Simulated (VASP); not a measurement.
Write the native input for VASP 6.6.1 that does the following.

- Task: single point
- Functional: PBE
- Potentials or basis: VASP PAW PBE potentials, release 64 (Ta_pv, Ru_pv)
- Cutoff: 520 eV
- k mesh: 16 × 16 × 14
- Occupations: gaussian, width 0.15 eV
- Spin: no spin polarisation
- Dipole correction: no
- Further INCAR settings: ALGO = Fast; EDIFF = 1e-06; NBANDS = 20

The structure of TaRu lies in POSCAR:

```
TaRu
1.0
    3.0530000000      0.0000000000      0.0000000000
    0.0000000000      3.0530000000      0.0000000000
    0.0000000000      0.0000000000      3.3890000000
Ta Ru
1 1
Direct
    0.5000000000      0.5000000000      0.5000000000
    0.0000000000      0.0000000000      0.0000000000
```

The input as run:

INCAR

```
ALGO = Fast ; EDIFF = 1E-6
ENCUT = 520 ; GGA = PE
ISIF = 2 ; ISMEAR = 0
LASPH = True ; LCHARG = False
LREAL = False ; LWAVE = False
NBANDS = 20 ; NELM = 100
PREC = Accurate ; SIGMA = 0.15
```

KPOINTS

```
k-points
0
Gamma
  16 16 14
```

Potentials or basis: VASP PAW PBE potentials, release 64 (Ta_pv, Ru_pv).

Launch:

```console
$ cat potpaw_PBE.64/Ta_pv/POTCAR potpaw_PBE.64/Ru_pv/POTCAR > POTCAR
$ mpirun -np 1 vasp_std > vasp.out
```

It gave:

```json
{
 "Pressure": "3.3 GPa",
 "Band gap on the k mesh": "none (metal or under the smearing width)"
}
```

It took 98 s on 1 thread of Intel(R) Xeon(R) Platinum 8488C (Sapphire Rapids), with other jobs on the host, peak memory 0.33 GiB.
